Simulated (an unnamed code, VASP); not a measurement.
# Cross-check of AgI between VASP and the unnamed code, part 2 of 3

Aim: how closely do two programs agree when they are given the same cell, functional and k mesh? The cell is taken from a series of runs on this material, whose earlier steps may have relaxed, scaled, displaced or heated it; both programs get it as it stands.

VASP 6.6.1 and the unnamed code.

So far: Set-up; the unnamed code: zone-centre phonons, LDA.

**3. VASP: zone-centre phonons, LDA**

Level of this step: LDA; plane waves and PAW (Ag, I) (VASP).

The same cell, functional (in two slightly different forms), mesh and smearing now go to VASP, with its own data sets.

Lines of VASP's logs that name or quote its potential files are left out.

File INCAR:

```
SYSTEM = AgI
PREC = Accurate
ENCUT = 500
EDIFF = 1E-08
NELM = 120
ISMEAR = 0
SIGMA = 0.01
LREAL = .FALSE.
ALGO = Normal
GGA = CA
NBANDS = 15
LASPH = .TRUE.
LORBIT = 11
LWAVE = .FALSE.
LCHARG = .FALSE.
ISIF = 2
IBRION = 8
LEPSILON = .TRUE.
GGA_COMPAT = .FALSE.
EFERMI = MIDGAP
KPAR = 2
```

File POSCAR:

```
AgI
1.0
   -2.9496692963      0.0000000000      2.9496692963
    0.0000000000      2.9496692963      2.9496692963
   -2.9496692963      2.9496692963      0.0000000000
Ag I
1 1
Direct
    0.0000000000      0.0000000000      0.0000000000
    0.5000000000      0.5000000000      0.5000000000
```

File KPOINTS:

```
Automatic mesh
0
Gamma
12 12 12
0 0 0
```

The projector-augmented-wave data sets are Ag and I (LDA family, release 64).

Started as:

```
> mpirun -np 2 vasp_std
```

Log:

```text
[banner, memory and clock lines left out]
running    2 mpi-ranks, on    1 nodes
 distrk:  each k-point on    1 cores,    2 groups
 distr:  one band on    1 cores,    1 groups

 POSCAR found type information on POSCAR AgI
 POSCAR found :  2 types and       2 ions
 LDA part: xc-table for (Slater(with rela. corr.)+CA(PZ))
 , standard interpolation
 POSCAR, INCAR and KPOINTS ok, starting setup
 FFT: planning ... GRIDC
 FFT: planning ... GRID_SOFT
 FFT: planning ... GRID
 WAVECAR not read
 entering main loop
       N       E                     dE             d eps       ncg     rms          rms(c)
DAV:   1     0.890510539489E+02    0.89051E+02   -0.78850E+03  2216   0.101E+03
DAV:   2    -0.320415619964E+01   -0.92255E+02   -0.86233E+02  2587   0.208E+02
DAV:   3    -0.613026749844E+01   -0.29261E+01   -0.29192E+01  2692   0.388E+01
DAV:   4    -0.616394671464E+01   -0.33679E-01   -0.33678E-01  2974   0.417E+00
DAV:   5    -0.616444100793E+01   -0.49429E-03   -0.49429E-03  2825   0.394E-01    0.719E+00
DAV:   6    -0.605483002081E+01    0.10961E+00   -0.32257E-01  2482   0.810E+00    0.504E+00
DAV:   7    -0.605091290405E+01    0.39171E-02   -0.33915E-02  2377   0.126E+00    0.192E+00
DAV:   8    -0.604948687910E+01    0.14260E-02   -0.13974E-03  2888   0.369E-01    0.282E-01
DAV:   9    -0.604940722037E+01    0.79659E-04   -0.18065E-04  2643   0.167E-01    0.453E-02
DAV:  10    -0.604940813453E+01   -0.91415E-06   -0.86828E-06  2707   0.314E-02    0.160E-02
DAV:  11    -0.604940917375E+01   -0.10392E-05   -0.30925E-06  2657   0.121E-02    0.838E-03
DAV:  12    -0.604940898560E+01    0.18814E-06   -0.37209E-07  2475   0.475E-03    0.440E-03
DAV:  13    -0.604940898541E+01    0.18917E-09   -0.45597E-08  2804   0.138E-03
   1 F= -.60494090E+01 E0= -.60494090E+01  d E =-.165843E-38
 Linear response reoptimize wavefunctions to high precision
DAV:   1    -0.604940898203E+01    0.33879E-08   -0.99599E-09  2580   0.110E-03
DAV:   2    -0.604940898223E+01   -0.20509E-09   -0.17105E-09  1570   0.293E-04
DAV:   3    -0.604940898221E+01    0.15916E-10   -0.12082E-10  1444   0.876E-05
 Linear response G [H, r] |phi>, progress :
  Direction:   1
       N       E                     dE             d eps       ncg     rms
RMM:   1    -0.870263036717E+02   -0.87026E+02   -0.25654E+01  4857   0.648E+01
RMM:   2    -0.838730181193E+02    0.31533E+01   -0.40782E+00  3515   0.123E+01
RMM:   3    -0.839258866540E+02   -0.52869E-01   -0.90897E-02  3547   0.191E+00
RMM:   4    -0.839276146476E+02   -0.17280E-02   -0.14508E-03  3693   0.247E-01
RMM:   5    -0.839276347015E+02   -0.20054E-04   -0.61481E-05  3746   0.474E-02
RMM:   6    -0.839276355834E+02   -0.88189E-06   -0.11929E-05  3881   0.824E-03
RMM:   7    -0.839276354372E+02    0.14626E-06    0.27864E-05  3826   0.178E-03
RMM:   8    -0.839276354627E+02   -0.25581E-07    0.47379E-05  3573   0.422E-04
RMM:   9    -0.839276353237E+02    0.13905E-06    0.40132E-05  2970   0.201E-04
RMM:  10    -0.839276353335E+02   -0.97871E-08    0.42384E-05  2251   0.163E-04
RMM:  11    -0.839276355634E+02   -0.22995E-06    0.39063E-05  1966   0.160E-04
RMM:  12    -0.839276355472E+02    0.16254E-07    0.31261E-05  1819   0.160E-04
RMM:  13    -0.839276355454E+02    0.17159E-08    0.28733E-05  1634   0.160E-04
 Linear response G [H, r] |phi>, progress :
  Direction:   2
       N       E                     dE             d eps       ncg     rms
RMM:   1    -0.869440379835E+02   -0.86944E+02   -0.16136E+00  4950   0.666E+01
RMM:   2    -0.790385312809E+02    0.79055E+01   -0.61100E+00  3534   0.146E+01
RMM:   3    -0.790838647772E+02   -0.45333E-01   -0.13874E-01  3543   0.220E+00
RMM:   4    -0.790850304820E+02   -0.11657E-02   -0.20930E-03  3693   0.277E-01
RMM:   5    -0.790850347649E+02   -0.42830E-05   -0.63192E-05  3768   0.519E-02
RMM:   6    -0.790850354373E+02   -0.67235E-06    0.20780E-06  3877   0.926E-03
RMM:   7    -0.790850355981E+02   -0.16080E-06    0.29794E-06  3839   0.195E-03
RMM:   8    -0.790850352695E+02    0.32855E-06    0.63625E-05  3568   0.458E-04
RMM:   9    -0.790850354196E+02   -0.15006E-06    0.29887E-05  3022   0.214E-04
RMM:  10    -0.790850355086E+02   -0.89033E-07    0.28391E-05  2282   0.163E-04
RMM:  11    -0.790850355114E+02   -0.27585E-08    0.22100E-05  2025   0.159E-04
RMM:  12    -0.790850355593E+02   -0.47940E-07    0.19780E-05  1856   0.159E-04
RMM:  13    -0.790850355731E+02   -0.13805E-07    0.20146E-05  1650   0.159E-04
 Linear response G [H, r] |phi>, progress :
  Direction:   3
       N       E                     dE             d eps       ncg     rms
RMM:   1    -0.786331725693E+02   -0.78633E+02    0.84476E+01  4640   0.655E+01
RMM:   2    -0.726419055953E+02    0.59913E+01   -0.47651E+00  3537   0.128E+01
RMM:   3    -0.726723622910E+02   -0.30457E-01   -0.10624E-01  3528   0.183E+00
RMM:   4    -0.726731683787E+02   -0.80609E-03   -0.21230E-03  3618   0.257E-01
RMM:   5    -0.726731699660E+02   -0.15873E-05   -0.71523E-05  3676   0.476E-02
RMM:   6    -0.726731717226E+02   -0.17566E-05   -0.25531E-06  3752   0.943E-03
RMM:   7    -0.726731716664E+02    0.56215E-07    0.35907E-06  3544   0.195E-03
RMM:   8    -0.726731717074E+02   -0.41043E-07    0.48349E-06  3203   0.526E-04
RMM:   9    -0.726731717963E+02   -0.88856E-07   -0.28415E-06  2738   0.255E-04
RMM:  10    -0.726731718831E+02   -0.86810E-07   -0.20794E-05  2112   0.202E-04
[...]
Linear response to external field, progress :
  Direction:   1
       N       E                     dE             d eps       ncg     rms          rms(c)
RMM:   1    -0.108865630315E+01   -0.10887E+01   -0.50286E+00 10048   0.347E+00
RMM:   2    -0.114484376169E+01   -0.56187E-01   -0.20570E-02  7890   0.627E-01    0.151E+00
RMM:   3    -0.110549661158E+01    0.39347E-01   -0.30367E-02  7593   0.787E-01    0.786E-01
RMM:   4    -0.111665314031E+01   -0.11157E-01   -0.25480E-02  7784   0.738E-01    0.156E-01
RMM:   5    -0.112511139995E+01   -0.84583E-02   -0.62395E-04  7978   0.153E-01    0.338E-02
RMM:   6    -0.112534191885E+01   -0.23052E-03   -0.18644E-05  8048   0.269E-02    0.141E-02
RMM:   7    -0.112570364035E+01   -0.36172E-03   -0.22635E-06  8045   0.925E-03    0.332E-03
RMM:   8    -0.112573910670E+01   -0.35466E-04   -0.44736E-07  8332   0.199E-03    0.756E-04
RMM:   9    -0.112574376711E+01   -0.46604E-05    0.43222E-08  8407   0.518E-04    0.109E-04
RMM:  10    -0.112574384760E+01   -0.80490E-07    0.39727E-07  6975   0.111E-04    0.152E-05
RMM:  11    -0.112574381270E+01    0.34898E-07   -0.32973E-08  3609   0.356E-05    0.816E-06
 change of polarisation eV/A/(eV/A) component  1 :     2.168    -0.681    -0.104
 dielectric tensor                  component  1 :     8.643    -2.399    -0.365
 Linear response to external field, progress :
  Direction:   2
       N       E                     dE             d eps       ncg     rms          rms(c)
RMM:   1    -0.108846179438E+01   -0.10885E+01   -0.50266E+00 10019   0.346E+00
RMM:   2    -0.114484192711E+01   -0.56380E-01   -0.20636E-02  7886   0.625E-01    0.151E+00
RMM:   3    -0.110549561804E+01    0.39346E-01   -0.30406E-02  7596   0.788E-01    0.786E-01
RMM:   4    -0.111665227436E+01   -0.11157E-01   -0.25497E-02  7783   0.738E-01    0.156E-01
RMM:   5    -0.112511170475E+01   -0.84594E-02   -0.62251E-04  7988   0.153E-01    0.339E-02
RMM:   6    -0.112534121282E+01   -0.22951E-03   -0.18462E-05  8045   0.269E-02    0.142E-02
RMM:   7    -0.112570439609E+01   -0.36318E-03   -0.21947E-06  8042   0.924E-03    0.332E-03
RMM:   8    -0.112573935350E+01   -0.34957E-04   -0.20501E-07  8325   0.199E-03    0.754E-04
RMM:   9    -0.112574391373E+01   -0.45602E-05   -0.36505E-07  8407   0.516E-04    0.109E-04
RMM:  10    -0.112574399415E+01   -0.80418E-07    0.18319E-07  6975   0.111E-04    0.150E-05
RMM:  11    -0.112574395241E+01    0.41731E-07   -0.58736E-08  3623   0.358E-05    0.816E-06
 change of polarisation eV/A/(eV/A) component  2 :    -0.707     2.168     0.234
 dielectric tensor                  component  2 :    -2.491     8.643     0.825
 Linear response to external field, progress :
  Direction:   3
       N       E                     dE             d eps       ncg     rms          rms(c)
RMM:   1    -0.108866143629E+01   -0.10887E+01   -0.50286E+00 10048   0.347E+00
RMM:   2    -0.114484394723E+01   -0.56183E-01   -0.20570E-02  7887   0.627E-01    0.151E+00
RMM:   3    -0.110549675275E+01    0.39347E-01   -0.30371E-02  7594   0.787E-01    0.786E-01
RMM:   4    -0.111665342505E+01   -0.11157E-01   -0.25485E-02  7782   0.738E-01    0.156E-01
RMM:   5    -0.112511165621E+01   -0.84582E-02   -0.62370E-04  7983   0.153E-01    0.338E-02
RMM:   6    -0.112534181784E+01   -0.23016E-03   -0.18621E-05  8049   0.269E-02    0.141E-02
RMM:   7    -0.112570377776E+01   -0.36196E-03   -0.22178E-06  8041   0.925E-03    0.332E-03
RMM:   8    -0.112573914932E+01   -0.35372E-04   -0.17210E-07  8333   0.199E-03    0.757E-04
RMM:   9    -0.112574381255E+01   -0.46632E-05   -0.28745E-07  8404   0.519E-04    0.109E-04
RMM:  10    -0.112574389027E+01   -0.77724E-07   -0.33092E-07  6957   0.111E-04    0.152E-05
RMM:  11    -0.112574385626E+01    0.34013E-07   -0.26691E-08  3608   0.356E-05    0.813E-06
 change of polarisation eV/A/(eV/A) component  3 :    -0.567     0.199     2.168
 dielectric tensor                  component  3 :    -2.000     0.701     8.643
 Linear response DOF=           2
 Linear response progress:
  Degree of freedom:   1/  2
       N       E                     dE             d eps       ncg     rms          rms(c)
RMM:   1    -0.306493446230E+00   -0.30649E+00   -0.22142E-01  7870   0.372E+00
RMM:   2    -0.303610922689E+00    0.28825E-02   -0.24917E-03  7398   0.361E-01    0.600E-02
RMM:   3    -0.303584689155E+00    0.26234E-04   -0.28762E-05  8268   0.425E-02    0.344E-02
RMM:   4    -0.303577714502E+00    0.69747E-05   -0.10165E-05  8258   0.207E-02    0.270E-03
RMM:   5    -0.303579752578E+00   -0.20381E-05   -0.18205E-07  8395   0.324E-03    0.159E-03
RMM:   6    -0.303579782169E+00   -0.29592E-07   -0.12970E-07  8103   0.208E-03    0.415E-04
RMM:   7    -0.303576987945E+00    0.27942E-05   -0.91226E-09  8397   0.575E-04    0.126E-04
RMM:   8    -0.303576791475E+00    0.19647E-06   -0.11441E-09  8534   0.123E-04    0.134E-05
RMM:   9    -0.303576710157E+00    0.81318E-07   -0.75436E-10  8836   0.259E-05    0.309E-06
RMM:  10    -0.303576700558E+00    0.95983E-08   -0.17096E-09  8466   0.106E-05    0.153E-06
 first order change of Fermi-energy   0.22382E-03
 force on displaced ion       1 direction 1 :  -1.181   0.000   0.000
 Born effective charge ion    1 direction 1 :   1.641   0.000   0.000
 Linear response progress:
  Degree of freedom:   2/  2
       N       E                     dE             d eps       ncg     rms          rms(c)
RMM:   1    -0.786652317106E-01   -0.78665E-01    0.41051E-02 11728   0.122E+00
RMM:   2    -0.780449873011E-01    0.62024E-03   -0.14394E-03  7660   0.230E-01    0.502E-02
RMM:   3    -0.780957648102E-01   -0.50778E-04   -0.61769E-05  7823   0.496E-02    0.350E-02
RMM:   4    -0.781511060252E-01   -0.55341E-04   -0.15396E-05  7906   0.237E-02    0.784E-03
RMM:   5    -0.781565221172E-01   -0.54161E-05   -0.26086E-07  8061   0.402E-03    0.293E-03
RMM:   6    -0.781592409462E-01   -0.27188E-05   -0.24965E-08  8178   0.135E-03    0.463E-04
RMM:   7    -0.781591158777E-01    0.12507E-06    0.72933E-09  8166   0.295E-04    0.175E-04
RMM:   8    -0.781592091646E-01   -0.93287E-07    0.15273E-08  8293   0.108E-04    0.268E-05
RMM:   9    -0.781590205697E-01    0.18859E-06    0.28277E-08  8356   0.263E-05    0.418E-06
RMM:  10    -0.781590261651E-01   -0.55954E-08   -0.13939E-08  8446   0.715E-06    0.301E-06
 first order change of Fermi-energy  -0.32565E-03
 force on displaced ion       2 direction 1 :  -1.198   0.000   0.000
 Born effective charge ion    2 direction 1 :  -1.643   0.000   0.000
 Born effective charges drift removed
 Linear response finished
```

(Continued in part 3 of 3.)

[Lines on the potential files, build, host, timing and source positions are cut from VASP's logs without a mark.]

[Logs are printed without paths, hosts, clocks, repeated set-up lines and the standing remarks that a program may print on its own settings, such as how far it seeks lower states.]

[Hosts, paths, dates, database ids (printed as entryN), source tags and the programs' standing remarks are cut or masked in the printed files.]

[VASP runs that did not converge can be left out without a line of their own.]
